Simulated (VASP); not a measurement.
# Li15Se8 (a cell with a defect) in VASP: electric field gradients with HSE06

Aim: the electric field gradients of Li15Se8 (a cell with a defect) with HSE06.

Everything below comes from runs of VASP 6.6.1. Logs are shortened: lines on timing, memory, paths and dates and some standing lists are left out, and cuts for length are marked.

## Step 1: The cell of the first run

The cell holds a defect, 23 atoms: a = 8.494 Å, b = 8.494 Å, c = 8.494 Å, α = 60.00°, β = 60.00°, γ = 60.00°.

## Step 2: Electric field gradients, HSE06, collinear spin

POSCAR

```
Li15Se8
1.0
    0.0000000000      6.0061213885      6.0061213885
    6.0061213885      0.0000000000      6.0061213885
    6.0061213885      6.0061213885      0.0000000000
Li Se
15 8
Direct
    0.1237418721      0.1257807700      0.1272200657
    0.3731976110      0.3845616536      0.8716530385
    0.1318323363      0.1303796500      0.6201991716
    0.3728483633      0.8784316028      0.3759780124
    0.1419268372      0.6061981290      0.1412370189
    0.3714873262      0.8810096497      0.8766892002
    0.1424978457      0.6053539483      0.6113106756
    0.8732468526      0.3820584596      0.3730489926
    0.6170288767      0.1318931267      0.1346639255
    0.8726163170      0.3837932632      0.8720576718
    0.6177182356      0.1310093245      0.6196669388
    0.8728711688      0.8773850016      0.3767486717
    0.6118459007      0.6063970141      0.1413905171
    0.8742080514      0.8738677224      0.8778189217
    0.6315540610      0.6119306248      0.6275371917
   -0.0033538069      0.0051022389      0.0033377504
   -0.0011346139      0.0021253256      0.4992806831
    0.0025757337      0.4956401390      0.0012768654
   -0.0153490496      0.5062990055      0.5043914425
    0.4948659291      0.0065548742      0.0022336120
    0.5043013847     -0.0191801124      0.5099840205
    0.5054654108      0.5115441692     -0.0199837902
    0.5065772825      0.5078832968      0.5038715465
```

INCAR.step1

```
SYSTEM = Li15Se8
ALGO = Normal
EDIFF = 1E-5
ENCUT = 520
GGA = PE
ISIF = 2
ISMEAR = 0
ISPIN = 2
LASPH = .True.
LCHARG = .False.
LORBIT = 11
LREAL = Auto
LUSENCCL = .False.
LWAVE = .True.
MAGMOM = 0 0 0 0 0 0 0 0 0 0 0 0 0 0 0 0.05 0.05 0.03 0.09 0.05 0.23 0.1 0.09
NBANDS = 68
NELM = 150
NUPDOWN = 1.0
PREC = Accurate
SIGMA = 0.01
```

INCAR.step2

```
SYSTEM = Li15Se8
ALGO = Normal
EDIFF = 1E-8
ENCUT = 520
GGA = PE
HFSCREEN = 0.2079
ISIF = 2
ISMEAR = 0
ISPIN = 2
ISTART = 1
LASPH = .True.
LCHARG = .False.
LEFG = .True.
LHFCALC = .True.
LORBIT = 11
LREAL = Auto
LUSENCCL = .False.
LWAVE = .False.
MAGMOM = 0 0 0 0 0 0 0 0 0 0 0 0 0 0 0 0.05 0.05 0.03 0.09 0.05 0.23 0.1 0.09
NBANDS = 68
NELM = 150
NUPDOWN = 1.0
PREC = Accurate
PRECFOCK = Fast
SIGMA = 0.01
```

KPOINTS

```
k-points
0
Gamma
  1 1 1
  0 0 0
```

Potentials or basis: VASP PAW PBE potentials, release 64 (Li_sv, Se).

On the command line:

```bash
$ cat potpaw_PBE.64/Li_sv/POTCAR potpaw_PBE.64/Se/POTCAR > POTCAR
$ cp INCAR.step1 INCAR
$ mpirun -np 1 vasp_std > vasp.out
$ cp INCAR.step2 INCAR
$ mpirun -np 1 vasp_std > vasp.out
```

OUTCAR:

```text
SYSTEM = Li15Se8
   EDIFF = 1E-8
   ENCUT = 520
   GGA = PE
   HFSCREEN = 0.2079
   ISIF = 2
   ISMEAR = 0
   ISPIN = 2
   ISTART = 1
   LASPH = .True.
   LHFCALC = .True.
   LORBIT = 11
   LREAL = Auto
   NELM = 150
   NUPDOWN = 1.0
   PREC = Accurate
   PRECFOCK = Fast

 ion  position               nearest neighbor table
   1  0.124  0.126  0.127-  18 2.57  20 2.57  16 2.58  17 2.58
   2  0.373  0.385  0.872-  22 2.55  23 2.55  18 2.57  20 2.62
   3  0.132  0.130  0.620-  21 2.59  19 2.61  17 2.65  16 2.66
   4  0.373  0.878  0.376-  21 2.56  23 2.57  20 2.59  17 2.59
   5  0.142  0.606  0.141-  19 2.53  22 2.54
   6  0.371  0.881  0.877-  21 2.55  22 2.57  20 2.60  16 2.60
   7  0.142  0.605  0.611-  19 2.54  23 2.54
   8  0.873  0.382  0.373-  23 2.54  19 2.55  18 2.58  17 2.63
   9  0.617  0.132  0.135-  21 2.61  16 2.63  20 2.64  22 2.64
  10  0.873  0.384  0.872-  22 2.55  19 2.55  18 2.57  16 2.63
  11  0.618  0.131  0.620-  21 2.60  23 2.62  17 2.64  20 2.65
  12  0.873  0.877  0.377-  21 2.56  19 2.58  17 2.59  16 2.59
  13  0.612  0.606  0.141-  23 2.53  22 2.53
  14  0.874  0.874  0.878-  18 2.62  17 2.63  16 2.63  20 2.63
  15  0.632  0.612  0.628-  22 2.45  23 2.45  19 2.45  21 2.56
  16  0.997  0.005  0.003-   1 2.58  12 2.59   6 2.60  10 2.63  14 2.63   9 2.63   3 2.66
  17  0.999  0.002  0.499-   1 2.58  12 2.59   4 2.59  14 2.63   8 2.63  11 2.64   3 2.65
  18  0.003  0.496  0.001-   1 2.57   2 2.57  10 2.57   8 2.58  14 2.62
  19  0.985  0.506  0.504-  15 2.45   5 2.53   7 2.54   8 2.55  10 2.55  12 2.58   3 2.61
  20  0.495  0.007  0.002-   1 2.57   4 2.59   6 2.60   2 2.62  14 2.63   9 2.64  11 2.65
  21  0.504  0.981  0.510-   6 2.55   4 2.56  15 2.56  12 2.56   3 2.59  11 2.60   9 2.61
  22  0.505  0.512  0.980-  15 2.45  13 2.53   5 2.54  10 2.55   2 2.55   6 2.57   9 2.64
  23  0.507  0.508  0.504-  15 2.45  13 2.53   7 2.54   8 2.54   2 2.55   4 2.57  11 2.62

  LATTYP: Found a face centered cubic cell.
 ALAT       =    12.0122427770

  Lattice vectors:

 A1 = (   0.0000000000,   6.0061213885,   6.0061213885)
 A2 = (   6.0061213885,   0.0000000000,   6.0061213885)
 A3 = (   6.0061213885,   6.0061213885,   0.0000000000)

Analysis of symmetry for initial positions (statically):
=====================================================================
 Subroutine PRICEL returns:
 Original cell was already a primitive cell.

 Routine SETGRP: Setting up the symmetry group for a
 face centered cubic supercell.

 Subroutine GETGRP returns: Found  1 space group operations
 (whereof  1 operations were pure point group operations)
 out of a pool of 48 trial point group operations.

The static configuration has the point symmetry C_1 .

Analysis of symmetry for dynamics (positions and initial velocities):
=====================================================================
 Subroutine PRICEL returns:
 Original cell was already a primitive cell.

 Routine SETGRP: Setting up the symmetry group for a
 face centered cubic supercell.

 Subroutine GETGRP returns: Found  1 space group operations
 (whereof  1 operations were pure point group operations)
 out of a pool of 48 trial point group operations.

The dynamic configuration has the point symmetry C_1 .

Analysis of structural, dynamic, and magnetic symmetry:
=====================================================================
 Subroutine PRICEL returns:
 Original cell was already a primitive cell.

 Routine SETGRP: Setting up the symmetry group for a
 face centered cubic supercell.

 Subroutine GETGRP returns: Found  1 space group operations
 (whereof  1 operations were pure point group operations)
 out of a pool of 48 trial point group operations.

The overall configuration has the point symmetry C_1 .

 Subroutine INISYM returns: Found  1 space group operations
 (whereof  1 operations are pure point group operations),
 and found     1 'primitive' translations

----------------------------------------------------------------------------------------

                                     Primitive cell

  volume of cell :     433.3236
[... 160 lines left out ...]
  free energy    TOTEN  =       -91.23252240 eV

  energy without entropy =      -91.23252240  energy(sigma->0) =      -91.23252240

 E-fermi :   0.3767     XC(G=0):  -6.7394

 val. band max:        0.2927076409   @ k =   0.0000   0.0000   0.0000
 cond. band min:       1.0129667847   @ k =   0.0000   0.0000   0.0000
 fundamental gap:      0.7202591438
 Fermi energy:         0.3254188250

 spin component 1

 k-point     1 :       0.0000    0.0000    0.0000
  band No.  band energies     occupation
      1     -47.9624      1.00000
      2     -47.9373      1.00000
      3     -47.9289      1.00000
      4     -47.7980      1.00000
      5     -47.7821      1.00000
      6     -47.7766      1.00000
[... 50 lines left out ...]
     57       7.0798      0.00000
     58       7.1522      0.00000
 Fermi energy:         0.3766559489

 spin component 2

 k-point     1 :       0.0000    0.0000    0.0000
  band No.  band energies     occupation
      1     -47.9632      1.00000
      2     -47.9383      1.00000
      3     -47.9300      1.00000
      4     -47.7990      1.00000
      5     -47.7840      1.00000
      6     -47.7785      1.00000
[... 50 lines left out ...]
     57       7.0814      0.00000
     58       7.1833      0.00000
 [bands above 58 left out]

------------------------ aborting loop because EDIFF is reached ----------------------------------------

  FORCE on cell =-STRESS in cart. coord.  units (eV):
  Direction    XX          YY          ZZ          XY          YZ          ZX
  --------------------------------------------------------------------------------------
  -------------------------------------------------------------------------------------
  Total        4.0668792      3.8795267      3.8254866      1.1224471      1.2562802     -1.1046989
  in kB       15.0369426     14.3442225     14.1444137      4.1501533      4.6449899     -4.0845310
  external PRESSURE =      14.5085263 kB  Pullay stress =       0.0000000 kB

 VOLUME and BASIS-vectors are now :
 -----------------------------------------------------------------------------
  energy-cutoff  :      520.00
  volume of cell :      433.32
      direct lattice vectors                 reciprocal lattice vectors
     0.000000000  6.006121389  6.006121389    -0.083248401  0.083248401  0.083248401
     6.006121389  0.000000000  6.006121389     0.083248401 -0.083248401  0.083248401
     6.006121389  6.006121389  0.000000000     0.083248401  0.083248401 -0.083248401

 POSITION                                       TOTAL-FORCE (eV/Angst)
 -----------------------------------------------------------------------------------
      1.51955      1.50731      1.49866         0.022013     -0.017490      0.013005
      7.54498      7.47672      4.55119         0.000822     -0.006701     -0.032323
      4.50807      4.51679      1.57488         0.022829     -0.029179     -0.062895
      7.53414      4.49754      7.51534        -0.019442     -0.052297     -0.025464
      4.48919      1.70072      4.49333         0.002888     -0.031102     -0.006406
     10.55695      7.49670      7.52265         0.060143      0.019718     -0.024229
[... 15 lines left out ...]
      8.95849      8.92198      6.10828        -0.019464     -0.029712      0.024144
      6.07672      6.06888      6.09297         0.034136      0.011384      0.017285
 -----------------------------------------------------------------------------------
    total drift:                               -0.011019      0.011389      0.010780

  FREE ENERGIE OF THE ION-ELECTRON SYSTEM (eV)
  ---------------------------------------------------
  free  energy   TOTEN  =       -91.2325224027 eV

  energy  without entropy=      -91.2325224027  energy(sigma->0) =      -91.23252240

 Electric field gradients (V/A^2)
---------------------------------------------------------------------
 ion       V_xx      V_yy      V_zz      V_xy      V_xz      V_yz
---------------------------------------------------------------------
   1       0.086    -0.018    -0.068    -0.002     0.008    -0.004
   2       0.258     0.248    -0.506     0.080     0.127    -0.103
   3      -0.051    -0.062     0.114     0.141    -0.014    -0.010
   4       0.217    -0.417     0.200     0.024     0.240     0.010
   5      -0.076     0.191    -0.115    -0.137     0.740    -0.100
   6      -0.446     0.224     0.222     0.002    -0.004    -0.253
[... 15 lines left out ...]
  22     -42.977    19.558    23.419   -72.811    73.899   -68.743
  23       3.776   -23.919    20.143   -73.352    50.822   -79.422
---------------------------------------------------------------------

 Electric field gradients after diagonalization (V/A^2)
 (convention: |V_zz| > |V_xx| > |V_yy|)
----------------------------------------------------------------------
 ion       V_xx      V_yy      V_zz     asymmetry (V_yy - V_xx)/ V_zz
----------------------------------------------------------------------
   1      -0.069    -0.018     0.086       0.589
   2       0.334     0.209    -0.544       0.230
   3       0.121     0.076    -0.198       0.229
   4      -0.418    -0.032     0.450       0.858
   5       0.700     0.136    -0.836       0.675
   6      -0.446    -0.030     0.476       0.873
[... 15 lines left out ...]
  22     -99.655   -47.275   146.930       0.356
  23     -96.987   -39.326   136.313       0.423
----------------------------------------------------------------------

           NMR quadrupolar parameters

 Cq : quadrupolar parameter    Cq=e*Q*V_zz/h
 eta: asymmetry parameters     (V_yy - V_xx)/ V_zz
 Q  : nuclear electric quadrupole moment in mb (millibarn)
----------------------------------------------------------------------
 ion       Cq(MHz)       eta       Q (mb)
----------------------------------------------------------------------
   1       0.000       0.589       1.000
   2      -0.001       0.230       1.000
   3      -0.000       0.229       1.000
   4       0.001       0.858       1.000
   5      -0.002       0.675       1.000
   6       0.001       0.873       1.000
[... 15 lines left out ...]
  22       0.355       0.356       1.000
  23       0.330       0.423       1.000
----------------------------------------------------------------------

 total charge

# of ion       s       p       d       tot
------------------------------------------
    1        2.013   0.060   0.000   2.073
    2        2.013   0.061   0.000   2.074
    3        2.010   0.053   0.000   2.062
    4        2.013   0.060   0.000   2.073
    5        2.010   0.054   0.000   2.064
    6        2.013   0.060   0.000   2.073
[... 15 lines left out ...]
   22        1.422   2.593   0.001   4.016
   23        1.420   2.598   0.001   4.020
--------------------------------------------------
tot         41.526  21.603   0.005  63.134

 magnetization (x)

# of ion       s       p       d       tot
------------------------------------------
    1       -0.000  -0.000   0.000  -0.001
    2       -0.000  -0.001   0.000  -0.001
    3       -0.000   0.000   0.000  -0.000
    4       -0.000  -0.001   0.000  -0.001
    5       -0.000  -0.001   0.000  -0.001
    6       -0.000  -0.001   0.000  -0.001
[... 15 lines left out ...]
   22        0.003   0.102  -0.000   0.105
   23        0.003   0.089  -0.000   0.091
--------------------------------------------------
tot          0.017   0.637  -0.000   0.654
```

Run time: 7.3 min. Hardware: 1 × NVIDIA H100 80GB with 1 thread of AMD EPYC 7R13 (Zen 3), shared host; peak memory 1.6 GiB.

Results:

```yaml
Free_energy: -91.2325 eV
Largest_force: 0.104 eV/Å
Net_moment: 1.00 μB per cell
Site_moments: Li -0.00, +0.00 (each value once); Se +0.05, +0.04, +0.03, +0.09, +0.21, +0.10 (each value once) μB
Largest_electric_field_gradient_by_atom: Li +0.1, -0.5, -0.2, +0.5, -0.8, +0.2, +0.4, -0.9, -0.1, +0.9 (each value once); Se +62.5, +58.0, +20.9, +133.9, +63.5, +220.6, +146.9, +136.3 V/Å²
Valence_electrons_inside_the_program's_atomic_spheres: Li 2.07, 2.06, 2.10 (each value once); Se 4.01, 4.02, 3.98 (each value once)
```

Forces in eV/Å, atoms in the order of the input:
```
Li   0.022 -0.017  0.013
Li   0.001 -0.007 -0.032
Li   0.023 -0.029 -0.063
Li  -0.019 -0.052 -0.025
Li   0.003 -0.031 -0.006
Li   0.060  0.020 -0.024
Li   0.029  0.000 -0.001
Li  -0.030  0.000  0.002
Li  -0.070 -0.022  0.024
Li  -0.001  0.032  0.005
Li   0.021  0.062  0.029
Li  -0.022  0.024  0.050
Li   0.001  0.007  0.037
Li  -0.017  0.014 -0.012
Li  -0.070  0.056 -0.052
Se   0.004 -0.002  0.003
Se   0.006  0.000  0.004
Se   0.005 -0.004  0.003
Se   0.032 -0.023 -0.007
Se   0.000  0.001  0.003
Se   0.007 -0.008  0.008
Se  -0.019 -0.030  0.024
Se   0.034  0.011  0.017
```

Electric field gradients, principal values (V/Å²):
| atom | least | middle | greatest (by size) |
| --- | --- | --- | --- |
| 1 Li | -0.018 | -0.069 | 0.086 |
| 2 Li | 0.209 | 0.334 | -0.544 |
| 3 Li | 0.076 | 0.121 | -0.198 |
| 4 Li | -0.032 | -0.418 | 0.450 |
| 5 Li | 0.136 | 0.700 | -0.836 |
| 6 Li | -0.030 | -0.446 | 0.476 |
| 7 Li | 0.111 | 0.696 | -0.807 |
| 8 Li | 0.202 | 0.263 | -0.465 |
| 9 Li | -0.043 | -0.135 | 0.178 |
| 10 Li | 0.205 | 0.314 | -0.519 |
| 11 Li | 0.044 | 0.140 | -0.184 |
| 12 Li | -0.036 | -0.402 | 0.438 |
| 13 Li | 0.154 | 0.718 | -0.872 |
| 14 Li | 0.018 | 0.090 | -0.108 |
| 15 Li | -0.437 | -0.491 | 0.928 |
| 16 Se | -21.246 | -41.289 | 62.535 |
| 17 Se | -19.758 | -38.260 | 58.018 |
| 18 Se | -9.931 | -10.975 | 20.906 |
| 19 Se | -37.365 | -96.523 | 133.888 |
| 20 Se | -21.368 | -42.106 | 63.474 |
| 21 Se | -110.142 | -110.425 | 220.567 |
| 22 Se | -47.275 | -99.655 | 146.930 |
| 23 Se | -39.326 | -96.987 | 136.313 |

Caveat: the k points lie up to 0.91 Å⁻¹ apart; the cutoff is under 1.25 times the usual one of these potentials, so pressure, stress and relaxed cells hold a basis-set (Pulay) error; without QUAD_EFG the Cq values of the log hold for a quadrupole moment of 1 mb, not for the nuclei; the PAW data sets were made with another functional, which shifts forces and pressure a little; the total moment is fixed, so each spin has its own Fermi level.
